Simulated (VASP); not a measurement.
# HfGaCo (P-62m) in VASP: single point with PBEsol

Aim: the single point of HfGaCo with PBEsol.

Everything below comes from runs of VASP 6.6.1. Logs are shortened: lines on timing, memory, paths and dates and some standing lists are left out, and cuts for length are marked.

## Step 1: The cell of the first run

Symmetry: P-62m, No. 189, hexagonal system. Conventional cell: a = 6.846 Å, b = 6.846 Å, c = 3.265 Å, α = 90.00°, β = 90.00°, γ = 120.00°. Within 3.7 Å of Hf (site symmetry m2m) lie 5 Co at 2.65 to 2.75 Å and 6 Ga at 2.82 to 2.92 Å and 6 Hf at 3.27 to 3.62 Å. Within 3.3 Å of Ga (site symmetry m2m) lie 4 Co at 2.43 to 2.55 Å and 6 Hf at 2.82 to 2.92 Å and 4 Ga at 3.13 to 3.27 Å. Co (site symmetry -6) has 3 Ga at 2.55 Å and 6 Hf at 2.65 Å and 2 Co at 3.27 Å within 3.4 Å. Co (site symmetry -62m) has 6 Ga at 2.43 Å and 3 Hf at 2.75 Å and 2 Co at 3.27 Å within 3.3 Å.

## Step 2: Single point, PBEsol

Contents of INCAR:

```
SYSTEM = HfGaCo
ALGO = Fast
EDIFF = 1E-6
ENCUT = 520
GGA = PS
ISIF = 2
ISMEAR = -1
LASPH = .True.
LCHARG = .True.
LELF = .True.
LREAL = Auto
LVHAR = .True.
LWAVE = .False.
NBANDS = 111
NELM = 100
PREC = Accurate
SIGMA = 0.05
```

Contents of KPOINTS:

```
Automatic mesh
0
Gamma
  4 3 3
  0.5 0 0
```

Contents of POSCAR:

```
HfGaCo
1.0
    0.0000000000      0.0000000000     -6.5302471082
    6.8462506759      0.0000000000      0.0000000000
   -3.4231253380     -5.9290270060      0.0000000000
Hf Ga Co
6 6 6
Direct
    0.2500000000      0.0000000000      0.5989929835
    0.7500000000      0.0000000000      0.5989929835
    0.2500000000      0.5989929835      1.0000000000
    0.7500000000      0.5989929835      1.0000000000
    0.2500000000      0.4010070165      0.4010070165
    0.7500000000      0.4010070165      0.4010070165
    0.5000000000      1.0000000000      0.2638835887
    0.0000000000      1.0000000000      0.2638835887
    0.5000000000      0.2638835887      1.0000000000
    0.0000000000      0.2638835887      1.0000000000
    0.5000000000      0.7361164113      0.7361164113
    0.0000000000      0.7361164113      0.7361164113
    0.5000000000      0.3333333333      0.6666666667
    0.0000000000      0.3333333333      0.6666666667
    0.5000000000      0.6666666667      0.3333333333
    0.0000000000      0.6666666667      0.3333333333
    0.2500000000      1.0000000000      1.0000000000
    0.7500000000      1.0000000000      1.0000000000
```

Potentials or basis: VASP PAW PBE potentials, release 64 (Hf_pv, Ga_d, Co).

On the command line:

```
> cat potpaw_PBE.64/Hf_pv/POTCAR potpaw_PBE.64/Ga_d/POTCAR potpaw_PBE.64/Co/POTCAR > POTCAR
> mpirun -np 1 vasp_std > vasp.out
```

OUTCAR:

```text
SYSTEM = HfGaCo
   EDIFF = 1E-6
   ENCUT = 520
   GGA = PS
   ISIF = 2
   ISMEAR = -1
   LASPH = .True.
   LREAL = Auto
   NELM = 100
   PREC = Accurate

 ion  position               nearest neighbor table
   1  0.250  0.000  0.599-  13 2.65  14 2.65  15 2.65  16 2.65  17 2.75   8 2.82   7 2.82  10 2.92
                             9 2.92  12 2.92  11 2.92   2 3.27   2 3.27   3 3.62   5 3.62   3 3.62
   2  0.750  0.000  0.599-  13 2.65  14 2.65  15 2.65  16 2.65  18 2.75   8 2.82   7 2.82  10 2.92
                             9 2.92  12 2.92  11 2.92   1 3.27   1 3.27   4 3.62   6 3.62   4 3.62
   3  0.250  0.599  0.000-  15 2.65  16 2.65  13 2.65  14 2.65  17 2.75  10 2.82   9 2.82   8 2.92
                             7 2.92  12 2.92  11 2.92   4 3.27   4 3.27   1 3.62   1 3.62   5 3.62
   4  0.750  0.599  0.000-  15 2.65  16 2.65  13 2.65  14 2.65  18 2.75  10 2.82   9 2.82   8 2.92
                             7 2.92  12 2.92  11 2.92   3 3.27   3 3.27   2 3.62   2 3.62   6 3.62
   5  0.250  0.401  0.401-  15 2.65  16 2.65  13 2.65  14 2.65  17 2.75  12 2.82  11 2.82   8 2.92
                             7 2.92  10 2.92   9 2.92   6 3.27   6 3.27   1 3.62   3 3.62   1 3.62
   6  0.750  0.401  0.401-  15 2.65  16 2.65  13 2.65  14 2.65  18 2.75  12 2.82  11 2.82   8 2.92
                             7 2.92  10 2.92   9 2.92   5 3.27   5 3.27   2 3.62   4 3.62   2 3.62
   7  0.500  0.000  0.264-  17 2.43  18 2.43  15 2.55  13 2.55   1 2.82   2 2.82   3 2.92   4 2.92
                             5 2.92   6 2.92
   8  0.000  0.000  0.264-  17 2.43  18 2.43  16 2.55  14 2.55   1 2.82   2 2.82   3 2.92   4 2.92
                             5 2.92   6 2.92
   9  0.500  0.264  0.000-  17 2.43  18 2.43  13 2.55  15 2.55   3 2.82   4 2.82   1 2.92   2 2.92
[... 26 lines left out ...]
 A1 = (   6.8462506759,   0.0000000000,   0.0000000000)
 A2 = (  -3.4231253380,  -5.9290270060,   0.0000000000)
 A3 = (   0.0000000000,   0.0000000000,  -6.5302471082)

Analysis of symmetry for initial positions (statically):
=====================================================================
 Subroutine PRICEL returns following result:

  LATTYP: Found a hexagonal cell.
 ALAT       =     6.8462506759
 C/A-ratio  =     0.4769214142

  Lattice vectors:

 A1 = (   6.8462506759,   0.0000000000,   0.0000000000)
 A2 = (  -3.4231253380,  -5.9290270060,   0.0000000000)
 A3 = (   0.0000000000,   0.0000000000,  -3.2651235541)

   2 primitive cells build up your supercell.

 Routine SETGRP: Setting up the symmetry group for a
 hexagonal supercell.

 Subroutine GETGRP returns: Found 12 space group operations
 (whereof 12 operations were pure point group operations)
 out of a pool of 24 trial point group operations.

The static configuration has the point symmetry D_3h.

Analysis of symmetry for dynamics (positions and initial velocities):
=====================================================================
 Subroutine PRICEL returns following result:

  LATTYP: Found a hexagonal cell.
 ALAT       =     6.8462506759
 C/A-ratio  =     0.4769214142

  Lattice vectors:

 A1 = (   6.8462506759,   0.0000000000,   0.0000000000)
 A2 = (  -3.4231253380,  -5.9290270060,   0.0000000000)
 A3 = (   0.0000000000,   0.0000000000,  -3.2651235541)

   2 primitive cells build up your supercell.

 Routine SETGRP: Setting up the symmetry group for a
 hexagonal supercell.

 Subroutine GETGRP returns: Found 12 space group operations
 (whereof 12 operations were pure point group operations)
 out of a pool of 24 trial point group operations.

The dynamic configuration has the point symmetry D_3h.

 Subroutine INISYM returns: Found 12 space group operations
 (whereof 12 operations are pure point group operations),
 and found     2 'primitive' translations

----------------------------------------------------------------------------------------

                                     Primitive cell

  volume of cell :     132.5366

  direct lattice vectors                    reciprocal lattice vectors
     6.846250676  0.000000000  0.000000000     0.146065350 -0.084330869  0.000000000
    -3.423125338 -5.929027006  0.000000000     0.000000000 -0.168661738  0.000000000
     0.000000000  0.000000000 -3.265123554     0.000000000  0.000000000 -0.306267124

  length of vectors
     6.846250676  6.846250676  3.265123554     0.168661738  0.168661738  0.306267124

  position of ions in fractional coordinates (direct lattice)
     0.000000000  0.598992983  0.500000000
     0.598992983  0.000000000  0.500000000
     0.401007017  0.401007017  0.500000000
     0.000000000  0.263883589  0.000000000
     0.263883589  0.000000000  0.000000000
     0.736116411  0.736116411  0.000000000
     0.333333333  0.666666667  0.000000000
     0.666666667  0.333333333  0.000000000
     0.000000000  0.000000000  0.500000000

  ion indices of the primitive-cell ions
   primitive index   ion index
                 1           1
                 2           3
                 3           5
                 4           7
                 5           9
                 6          11
                 7          13
                 8          15
                 9          17

----------------------------------------------------------------------------------------

 KPOINTS: Automatic mesh

Automatic generation of k-mesh.
 Grid dimensions read from file:
 generate k-points for:    4    3    3

 Generating k-lattice:

  Cartesian coordinates                     Fractional coordinates (reciprocal lattice)
     0.000000000  0.000000000 -0.038283390     0.250000000  0.000000000  0.000000000
     0.048688450 -0.028110290  0.000000000     0.000000000  0.333333333  0.000000000
     0.000000000 -0.056220579  0.000000000     0.000000000  0.000000000  0.333333333

  Length of vectors
     0.038283390  0.056220579  0.056220579

  Shift w.r.t. Gamma in fractional coordinates (k-lattice)
     0.500000000  0.000000000  0.000000000

 Subroutine IBZKPT returns following result:
 ===========================================

 Found      6 irreducible k-points:

 Following reciprocal coordinates:
            Coordinates               Weight
  0.125000  0.000000  0.000000      2.000000
  0.375000  0.000000  0.000000      2.000000
  0.125000  0.333333  0.000000     12.000000
  0.375000  0.333333  0.000000     12.000000
  0.125000  0.333333  0.333333      4.000000
  0.375000  0.333333  0.333333      4.000000
   k-points           NKPTS =      6   k-points in BZ     NKDIM =      6   number of bands    NBANDS=    111
   number of dos      NEDOS =    301   number of ions     NIONS =     18
   total plane-waves  NPLWV = 145800
   dimension x,y,z NGX =    50 NGY =   54 NGZ =   54
   dimension x,y,z NGXF=   100 NGYF=  108 NGZF=  108
   ions per type =               6   6   6
   NGX,Y,Z   is equivalent  to a cutoff of  12.73, 13.11, 13.11 a.u.
   NGXF,Y,Z  is equivalent  to a cutoff of  25.46, 26.23, 26.23 a.u.
 SYSTEM =  HfGaCo
   PREC   = accura    normal or accurate (medium, high low for compatibility)
   ISTART =      0    job   : 0-new  1-cont  2-samecut
   ICHARG =      2    charge: 1-file 2-atom 10-const
   ISPIN  =      1    spin polarized calculation?
   LNONCOLLINEAR =      F non collinear calculations
   LSORBIT =      F    spin-orbit coupling
   LASPH  =      T    aspherical Exc in radial PAW
   ENCUT  =  520.0 eV  38.22 Ry    6.18 a.u.  12.14 12.73 12.73*2*pi/ulx,y,z
   NELM   =    100;   NELMIN=  2; NELMDL= -5     # of ELM steps
   EDIFF  = 0.1E-05   stopping-criterion for ELM
   LREAL  =      T    real-space projection
   EDIFFG = 0.1E-04   stopping-criterion for IOM
   NSW    =      0    number of steps for IOM
[... 5 lines left out ...]
   TEBEG  =    0.0;   TEEND  =   0.0 temperature during run
   PSTRESS=    0.0 pullay stress
   NELECT =     192.0000    total number of electrons
   NUPDOWN=      -1.0000    fix difference up-down
   EMIN   =  10.00;   EMAX   =-10.00  energy-range for DOS
   EFERMI =   0.00;   METHOD = LEGACY
   ISMEAR =    -1;   SIGMA  =   0.05  broadening in eV -4-tet -1-fermi 0-gaus
   EFERMI_NEDOS =   21; number of points for ismear=-14 and -15
   IALGO  =     68    algorithm
   IMIX   =      4    mixing-type and parameters
     AMIX     =   0.40;   BMIX     =  1.00
     AMIX_MAG =   1.60;   BMIX_MAG =  1.00
  volume/ion in A,a.u.               =      14.73        99.38
  Fermi-wavevector in a.u.,A,eV,Ry     =   1.470235  2.778340 29.410213  2.161590
  Thomas-Fermi vector in A             =   2.585516
   LORBIT       =      0    0 simple, 1 ext, 2 COOP (PROOUT), +10 PAW based schemes
   GGA     = PS    functional components
   LHFCALC =     F    Hartree Fock is set to
   AEXX    =    0.0000 exact exchange contribution
   IVDW    =     0    specifies the selected vdW correction
   LEPSILON=     F    determine dielectric tensor
   LRPA    =     F    only Hartree local field effects (RPA)
 non-spin polarized calculation
 RMM-DIIS sequential band-by-band and
  energy-cutoff  :      520.00
  volume of cell :      265.07
 maximum number of plane-waves:      7164
 NGX is ok and might be reduce to    50
   NGX = 25   NGY = 25   NGZ = 25

 number of electron     191.9999975 magnetization

 Free energy of the ion-electron system (eV)
  ---------------------------------------------------
  ext. energy  EPLUGINS =         0.00000000
  ---------------------------------------------------
  free energy    TOTEN  =      -140.50614738 eV

  energy without entropy =     -140.39210582  energy(sigma->0) =     -140.44912660

 E-fermi :   7.3025     XC(G=0): -12.6445

 val. band max:        7.2947987367   @ k =   0.3750   0.3333   0.0000
 cond. band min:       7.3415205536   @ k =   0.3750   0.3333   0.0000
 fundamental gap:      0.0467218169
 Fermi energy:         7.3025495369

 k-point     1 :       0.1250    0.0000    0.0000
  band No.  band energies     occupation
      1     -23.2084      2.00000
      2     -23.1784      2.00000
      3     -23.1784      2.00000
      4     -23.0912      2.00000
      5     -23.0912      2.00000
      6     -23.0783      2.00000
[... 655 lines left out ...]
    107       9.1260      0.00000
    108       9.5008      0.00000
 [bands above 108 left out]

------------------------ aborting loop because EDIFF is reached ----------------------------------------

  FORCE on cell =-STRESS in cart. coord.  units (eV):
  Direction    XX          YY          ZZ          XY          YZ          ZX
  --------------------------------------------------------------------------------------
  -------------------------------------------------------------------------------------
  Total       -0.1823369     -0.1823369     -0.3483738     -0.0000000     -0.0000000      0.0000000
  in kB       -1.1020956     -1.1020956     -2.1056698     -0.0000000     -0.0000000      0.0000000
  external PRESSURE =      -1.4366203 kB  Pullay stress =       0.0000000 kB

 VOLUME and BASIS-vectors are now :
 -----------------------------------------------------------------------------
  energy-cutoff  :      520.00
  volume of cell :      265.07
      direct lattice vectors                 reciprocal lattice vectors
     0.000000000  0.000000000 -6.530247108     0.000000000  0.000000000 -0.153133562
     6.846250676  0.000000000  0.000000000     0.146065350 -0.084330869  0.000000000
    -3.423125338 -5.929027006  0.000000000     0.000000000 -0.168661738  0.000000000

 POSITION                                       TOTAL-FORCE (eV/Angst)
 -----------------------------------------------------------------------------------
     -2.05043     -3.55145     -1.63256         0.021141      0.036617      0.000000
     -2.05043     -3.55145     -4.89769         0.021141      0.036617     -0.000000
      4.10086      0.00000     -1.63256        -0.042281     -0.000000      0.000000
      4.10086      0.00000     -4.89769        -0.042281     -0.000000     -0.000000
      1.37270     -2.37758     -1.63256         0.021141     -0.036617      0.000000
      1.37270     -2.37758     -4.89769         0.021141     -0.036617     -0.000000
[... 10 lines left out ...]
      0.00000      0.00000     -1.63256        -0.000000     -0.000000     -0.000000
      0.00000      0.00000     -4.89769        -0.000000     -0.000000     -0.000000
 -----------------------------------------------------------------------------------
    total drift:                               -0.000003      0.000008      0.000000

  FREE ENERGIE OF THE ION-ELECTRON SYSTEM (eV)
  ---------------------------------------------------
  free  energy   TOTEN  =      -140.5061473764 eV

  energy  without entropy=     -140.3921058249  energy(sigma->0) =     -140.44912660
```

It took 47 min on 1 thread of Intel Xeon 8259CL, shared host; peak memory 0.46 GiB.

Results:

```
Free energy            : -140.5061 eV
Pressure               : -0.1 GPa
Largest force          : 0.046 eV/Å
Band gap on the k mesh : zero (bands 96 and 97 overlap by 0.44 eV)
```

Forces on the atoms (eV/Å):
```
Hf   0.021  0.037  0.000
Hf   0.021  0.037  0.000
Hf  -0.042  0.000  0.000
Hf  -0.042  0.000  0.000
Hf   0.021 -0.037  0.000
Hf   0.021 -0.037  0.000
Ga  -0.023 -0.040  0.000
Ga  -0.023 -0.040  0.000
Ga   0.046  0.000  0.000
Ga   0.046  0.000  0.000
Ga  -0.023  0.040  0.000
Ga  -0.023  0.040  0.000
Co   0.000  0.000  0.000
Co   0.000  0.000  0.000
Co   0.000  0.000  0.000
Co   0.000  0.000  0.000
Co   0.000  0.000  0.000
Co   0.000  0.000  0.000
```

Stress tensor (GPa, compression positive):
```
-0.11  0.00  0.00
 0.00 -0.11  0.00
 0.00  0.00 -0.21
```

Levels at points of the mesh, in eV from the Fermi level:
```csv
k point,band 94,band 95,band 96,band 97,band 98,band 99
"(0.12, 0.00, 0.00)",-0.16,0.19,0.19,0.23,0.23,0.42
```

Caveat: the PAW data sets were made with another functional, which shifts forces and pressure a little; spin-orbit coupling is left out, which moves the levels of the heavy elements; the run has no spin polarisation. Spin polarisation is off, so any magnetic state and its effect on volume and gap are missing.
